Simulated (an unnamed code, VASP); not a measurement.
# MoP in two plane-wave programs, part 2 of 2

Aim: how closely do two programs agree when they are given the same cell, functional and k mesh?  The cell comes out of the VASP series on this material, whose earlier steps may have relaxed, scaled or displaced it; both programs get it as it stands.

VASP 6.6.1 and the unnamed code.

So far: The structure; VASP: relaxation of cell and atoms, PBEsol with D3(BJ).

## Step 3: unnamed code: relaxation of cell and atoms, PBEsol with D3(BJ)

Level of this step: the unnamed code beside VASP: Kohn-Sham DFT, plane waves, PBEsol with D3(BJ) (unnamed code).

The unnamed code runs on its default PAW (the set named soft_2) files.

The same cell, functional, mesh and smearing now go to the unnamed code, which takes its cutoff from its data sets.

File input.yaml:

```yaml
crystal:
  lattice:
    - [3.1716360603, 0.0, 0.0]
    - [-1.5858180302, 2.7467173997, 0.0]
    - [0.0, 0.0, 6.3144323989]
  atoms:
    - { symbol: Mo, position: [0.0, 0.0, 0.0], spin: 1.0 }
    - { symbol: Mo, position: [0.0, 0.0, 0.5], spin: -1.0 }
    - { symbol: P, position: [0.3333333333, 0.6666666667, 0.25] }
    - { symbol: P, position: [0.3333333333, 0.6666666667, 0.75] }
hamiltonian:
  xc: pbesol
  pseudopotentials: { kind: paw }
  dispersion: d3bj
magnetization:
  spin_polarized: true
kpoints:
  mp_grid: { grid: [12, 12, 6] }
scf:
  occupations: { method: gaussian, width: 0.05 }
relax:
  f_tol: 0.01
  max_steps: 60
  cell: { stress_tol: 0.05 }
output:
  forces: true
  stress: true
```

Run with:

```console
> dft run input.yaml --threads 4 --pin off --max-ram 9216MiB --backend cpu --events-out ev --progress --plain --runs-dir out
```

Numbers of over 12 decimals in the logs are rounded to 6 here.

What it wrote:

```text
Engine: dft, x86_64-unknown-linux-gnu
Pseudopotentials: kind: paw
Pseudopotential: Mo, paw, valence charge 14, recommended cutoff 420 eV (normal), Mo.paw
Pseudopotential: P, paw, valence charge 5, recommended cutoff 420 eV (normal), P.paw
Functional definition: PBEsol
  exchange = pbesol_x
  correlation = pbesol_c
Crystal: 4 atoms, lattice volume = 55.009 Å³
Basis set: ecut = 420 eV, 1065 PW (Γ), exchange–correlation on 48×48×90 points (8 copies of the dense FFT grid, shifted against one another)
Bands: 24, of which v1, the nominal top of the filled ones, is band 19 counted from 1 (18 counted from 0)
Symmetry: 12 space group operations
Space group: P-6m2 (ITA 187), of the structure as read, at distance tolerance 3.8e-5 Å
Magnetic group: BNS 187.214 (UNI 1444), of the structure as read, at distance tolerance 3.8e-5 Å
k-points: 76 of 864 (time reversal used)
Non-local potential: Mo, projectors of the file, l = 0: 3, l = 1: 2, l = 2: 2, l = 3: 1
Non-local potential: P, projectors of the file, l = 0: 2, l = 1: 2, l = 2: 2
PAW form: soft (Blöchl's): semilocal exchange-correlation on the pseudo side does not see the compensation charge
PAW frozen core: Mo, regenerated for the run's functional, and the local potential with it (the file was generated under x = pbe(κ = 0.804, μ = 0.219515), c = pbe(β = 0.066725))
PAW frozen core: P, regenerated for the run's functional, and the local potential with it (the file was generated under x = pbe(κ = 0.804, μ = 0.219515), c = pbe(β = 0.066725))
PAW one-centre angular grid: Mo, 590 points (default); XC on 64 Gauss nodes
PAW one-centre angular grid: P, 110 points (default); XC on 64 Gauss nodes
Initial density: superposition of atomic densities (chi_scale 0.1, normalization cell)
Starting moments: Σ|m| = 2 μB on 2 of 4 sites
Starting magnetic order: antiferromagnet; a translation exchanges its spin sublattices: spin-degenerate at every k-point
Initial wavefunctions: pseudopotential atomic-orbital guess
Functional: x = pbesol(κ = 0.804, μ = 0.123457), c = pbesol(β = 0.046)
the translation (0, 0, 0.5) carries every atom to within crystal.symmetry.tolerance of an atom of its element with the starting moment reversed, but both spin channels are solved: the dense FFT box has an odd point count along it
SCF iter   1: F=—  HF=-11282.744315 eV  |F-HF|=—  |Δ(HF+E_count)|=         —  Δρ=5.01e-2 (↑5.01e-2 ↓5.01e-2)  dr2=6.52e0  dr2_m=1.65e-1  M=0.000 μB ∫|m|=0.750 μB  β_m=0.30  ethr=3.10e-3  ⟨swp⟩=5.8  Hψ=17411  notcnv=0
Mixer restart at iter 1: flushing history
preconditioner: auto → Kerker (q_TF=auto, 2.565 Å⁻¹)  [metal: Δε(μ)=0.039 eV  Ē_g=7.972 eV  σ=0.050 eV  W_gap=0.40  n_scr=22 (ndim 8)  ℏωp=23.5 eV  f_vac=0.000  D(μ)=2.20/eV (n_scr^D=22)]
spin=Collinear: Kerker preconditioning applied to the charge; magnetization (m = ρ↑ − ρ↓) channel mixes plain (no charge-response kernel on spin).
SCF iter   2: F=—  HF=-11281.110595 eV  |F-HF|=—  |Δ(HF+E_count)|=    1.63e0  Δρ=3.35e-2 (↑3.35e-2 ↓3.35e-2)  dr2=2.55e0  dr2_m=1.01e-1  M=0.000 μB ∫|m|=0.636 μB  β_m=0.55  ethr=3.10e-3  ⟨swp⟩=2.6  Hψ=7488  notcnv=0  defer=118
SCF iter   3: F=—  HF=-11280.218834 eV  |F-HF|=—  |Δ(HF+E_count)|=   8.92e-1  Δρ=8.63e-3 (↑8.63e-3 ↓8.63e-3)  dr2=5.75e-2  dr2_m=1.67e-2  M=-0.000 μB ∫|m|=0.313 μB  β_m=0.78  ethr=3.10e-3  ⟨swp⟩=2.8  Hψ=7007  notcnv=0  defer=118
SCF iter   4: F=—  HF=-11280.421292 eV  |F-HF|=—  |Δ(HF+E_count)|=         —  Δρ=3.58e-3 (↑3.58e-3 ↓3.57e-3)  dr2=6.10e-3  dr2_m=5.03e-3  M=-0.000 μB ∫|m|=0.049 μB  β_m=0.78  ethr=1.51e-4  ⟨swp⟩=2.1  Hψ=7871  notcnv=0  defer=112
Mixer restart at iter 4: flushing history
SCF iter   5: F=—  HF=-11280.418544 eV  |F-HF|=—  |Δ(HF+E_count)|=   2.75e-3  Δρ=1.22e-3 (↑1.22e-3 ↓1.22e-3)  dr2=5.12e-4  dr2_m=6.39e-4  M=-0.000 μB ∫|m|=0.019 μB  β_m=0.89  ethr=1.61e-5  ⟨swp⟩=2.0  Hψ=6398  notcnv=0  defer=112
SCF iter   6: F=—  HF=-11280.418323 eV  |F-HF|=—  |Δ(HF+E_count)|=   2.21e-4  Δρ=2.48e-4 (↑2.48e-4 ↓2.48e-4)  dr2=5.99e-5  dr2_m=1.85e-5  M=-0.000 μB ∫|m|=0.004 μB  β_m=0.94  ethr=1.35e-6  ⟨swp⟩=2.0  Hψ=5334  notcnv=0  defer=112
SCF iter   7: F=—  HF=-11280.418319 eV  |F-HF|=—  |Δ(HF+E_count)|=   3.43e-6  Δρ=3.88e-5 (↑3.88e-5 ↓3.88e-5)  dr2=3.68e-6  dr2_m=3.38e-8  M=0.000 μB ∫|m|=0.000 μB  β_m=0.97  ethr=1.58e-7  ⟨swp⟩=2.0  Hψ=5334  notcnv=0  defer=112
SCF iter   8: F=—  HF=-11280.418320 eV  |F-HF|=—  |Δ(HF+E_count)|=   5.04e-7  Δρ=6.31e-6 (↑6.25e-6 ↓6.31e-6)  dr2=6.80e-8  dr2_m=4.65e-9  M=-0.000 μB ∫|m|=0.000 μB  β_m=0.99  ethr=9.70e-9  ⟨swp⟩=2.0  Hψ=5270  notcnv=0  defer=112
SCF iter   9: F=—  HF=-11280.418320 eV  |F-HF|=—  |Δ(HF+E_count)|=   3.17e-8  Δρ=1.58e-6 (↑1.58e-6 ↓1.56e-6)  dr2=7.67e-9  dr2_m=9.99e-11  M=-0.000 μB ∫|m|=0.000 μB  β_m=0.99  ethr=1.79e-10  ⟨swp⟩=2.0  Hψ=5340  notcnv=0  defer=112
SCF iter  10: F=-11280.418320 eV  HF=-11280.418320 eV  |F-HF|=4.77e-10  |Δ(HF+E_count)|=   1.53e-9  Δρ=4.36e-7 (↑4.36e-7 ↓4.23e-7)  dr2=5.43e-10  dr2_m=8.03e-12  M=-0.000 μB ∫|m|=0.000 μB  ethr=2.02e-11  ⟨swp⟩=1.9  Hψ=10256  notcnv=0
WARN: the starting moments were not kept: the SCF closed with an absolute magnetisation of 4.0e-6 μB, where they sum to 2 μB in size (2 sites). That is at most 0.1 of that sum. Measured as dr2_m measures the in/out step, that magnetisation stands 1.5e-12 eV from none, at or under the dr2_threshold of 1.0e-7 eV: it is no larger than a step whose dr2_m would equal this threshold. The system may hold no moment; this SCF [...]
SCF 1 converged in 10 iterations: F = -11280.418320 eV  dr2 = 5.43e-10
  greatest PAW one-centre occupation: 0.999 electrons in one spin orbital (limit 2), on the Mo atom at site 0 (counted from 0), in its partial waves of l = 0
relax step   1: F+E_penalty+E_count = -11280.41831993 eV  Δ(F+E_penalty+E_count) = +0.000e0 eV  max|allowed force component| = 2.386e-6 eV/Å  Δτ_max = 0.0000 Å  P = -0.369 GPa  Ω = 55.009 Å³  (10 SCF iters, dr2 threshold 1.00e-7 eV, accepted)
[...]
relax step   2: F+E_penalty+E_count = -11280.41842343 eV  Δ(F+E_penalty+E_count) = -1.035e-4 eV  max|allowed force component| = 5.895e-5 eV/Å  Δτ_max = 0.0000 Å  P = +0.089 GPa  Ω = 54.907 Å³  energy of the carried Pulay correction = +2.366e-5 eV  (6 SCF iters, dr2 threshold 4.00e-7 eV, accepted)
[...]
relax step   3: F+E_penalty+E_count = -11280.41842829 eV  Δ(F+E_penalty+E_count) = -4.862e-6 eV  max|allowed force component| = 7.206e-5 eV/Å  Δτ_max = 0.0000 Å  P = +0.009 GPa  Ω = 54.929 Å³  energy of the carried Pulay correction = +1.877e-5 eV  (6 SCF iters, dr2 threshold 3.76e-8 eV, accepted)
[...]
relax step   4: F+E_penalty+E_count = -11280.41841074 eV  Δ(F+E_penalty+E_count) = +1.755e-5 eV  max|allowed force component| = 2.906e-5 eV/Å  Δτ_max = 0.0000 Å  P = +0.009 GPa  Ω = 54.929 Å³  stress off target by 4.82e-2 GPa  SCF on the basis re-selected at this cell (its energy is not comparable with the rows above)  (6 SCF iters)
basis re-selected at this cell: Δ(F+E_penalty+E_count) = +1.755e-5 eV, ΔP = -0.000 GPa vs the last step (what re-selecting the basis moved, of the pressure what is left beyond the Pulay correction that the steps carried, after the strain that the cell walked since its last selection, with what the two solves' SCF thresholds leave and, on support functions, any second-order correction that the steps lacked; it is no m [...]
SCF converged after 6 iterations
Magnetization: -0.0000 μB (19.0000 up, 19.0000 down)
Absolute magnetization: 0.0000 μB (∫|ρ↑−ρ↓|, with the PAW one-centre terms)
Spin contamination: 0.0000 ħ² per cell (⟨S²⟩ above its minimum at these occupations)
Per-site moments (μB) at R_I (Å): [(-2.0732915745399238e-8, 0.996794), (2.0485400149130705e-8, 0.996793), (5.408164862783033e-11, 0.996793), (5.408164971266636e-11, 0.996793)]
Free energy (F): -11280.418411 eV
Harris-Foulkes:  -11280.418411 eV  (|F-HF|=0.00e0)
Internal energy: -11280.416515 eV  (E = F + TS)
E sigma→0 (E₀):  -11280.417463 eV
Entropy (-TS):   -0.001896 eV (-0.474 meV/atom)
Fermi energy:    18.106244 eV
--- Per-component energies (eV) ---
  E_band       = -95.970716
  E_kinetic    = 1040.884723
  E_local      = -1989.115242  (includes V_loc(G=0)·N_el)
  E_nonlocal   = 357.578814
  E_hartree    = 694.850679
  E_xc         = -494.393955
  E_vxc        = -588.319004  (∫ρ·V_xc dr)
  E_paw        = -7396.888831  (= ΣΔE_a)
  E_vpaw       = -306.701503  (= ΣTr[D̂ρ^β])
  E_aug_tail   = 0.000087  (compensation charges beyond the density's cutoff)
  E_ewald      = -3491.460655
  E_disp       = -2.382925  (pairwise vdW)
  E_core_change = 0.510791  (= ΣΔE_core)
  E_smearing   = -0.001896  (= −TS)
  E_closure    = -0.000000  (closes the sum)
  Σ components = -11280.418411   (vs F -11280.418411, Δ=0.00e0)
--- Forces (eV/Å), atoms counted from 1 ---
  atom   1  Mo    -0.00000000     0.00000000     0.00000000
  atom   2  Mo    -0.00000000     0.00000000     0.00000000
  atom   3  P     -0.00000000    -0.00000000    -0.00002906
  atom   4  P     -0.00000000    -0.00000000     0.00002906
  max |Σ_I F_I| component: 3.33e-16 eV/Å
--- Stress (GPa, compression-positive) ---
       -0.010418       0.000000       0.000000
        0.000000      -0.010418       0.000000
        0.000000       0.000000       0.048226
  P = ⅓ Tr σ = 0.0091 GPa (0.091 kbar)
--- Relaxed structure (3 steps of the walk, 3 accepted, 1 SCFs on fresh bases) ---
  F+E_penalty+E_count = -11280.41841074 eV   max|allowed force component| = 2.906e-5 eV/Å   (the final SCF, on the basis selected at the relaxed cell)
  cell:  # Å, volume = 54.9294 Å³
    - [3.170261, 2.8855121759625766e-11, 0.0]
    - [-1.585131, 2.745527, 0.0]
    - [0.0, 0.0, 6.310801]
  atoms:
    - { symbol: Mo, position: [0, -2.7755575615628914e-17, 0.0] }
    - { symbol: Mo, position: [0, -2.7755575615628914e-17, 0.5] }
    - { symbol: P, position: [0.333333, 0.666667, 0.250000] }
    - { symbol: P, position: [0.333333, 0.666667, 0.750000] }
```

Wall time 14 s (4 threads of AMD EPYC 7B13 (Zen 3), shared host); peak memory 0.61 GiB.

## Step 4: Differences

Known differences besides the PAW data sets themselves: both relaxations stop at a tolerance, which leaves soft axes loose, and VASP keeps its plane-wave basis; the cutoff is 420 eV in the unnamed code and 450 eV in VASP; the unnamed code makes its cores anew for this functional, VASP keeps those of its PBE data sets; the unnamed code adds a Pulay correction to the stress that steers its cell, VASP none. Total energies have different zeros and are not compared.

Both answers:

```csv
quantity,unnamed code,VASP,difference
volume (Å³),54.93,55.01,-0.14 %
"edge a after relaxation, in the typed setting (Å)",3.170,3.172,-0.04 %
"edge c after relaxation, in the typed setting (Å)",6.311,6.314,-0.06 %
```

The walks stopped with 0.01 GPa left in the unnamed code and -0.05 GPa in VASP; each walk ends within a tolerance, so the volume difference is uncertain by about these residues over the bulk modulus, most in soft cells.

## Step 5: What came out

| Property | Result |
| --- | --- |
| difference in volume (relaxation of cell and atoms, PBEsol with D3(BJ)) | -0.14 % |

**Reading.** The difference in volume is -0.14 % (relaxation of cell and atoms, PBEsol with D3(BJ)), within the 1.2 % picked in this series as the mark of a large difference, as far as the stopping tolerances let one tell. Differences of this kind measure data sets and numerical settings, not the functional's error against experiment.

[Lines on the potential files, build, host, timing and source positions are cut from VASP's logs without a mark.]

[Logs are printed without paths, hosts, clocks, repeated set-up lines and the standing remarks that a program may print on its own settings, such as how far it seeks lower states.]

[Hosts, paths, dates, database ids (printed as entryN), source tags and the programs' standing remarks are cut or masked in the printed files.]
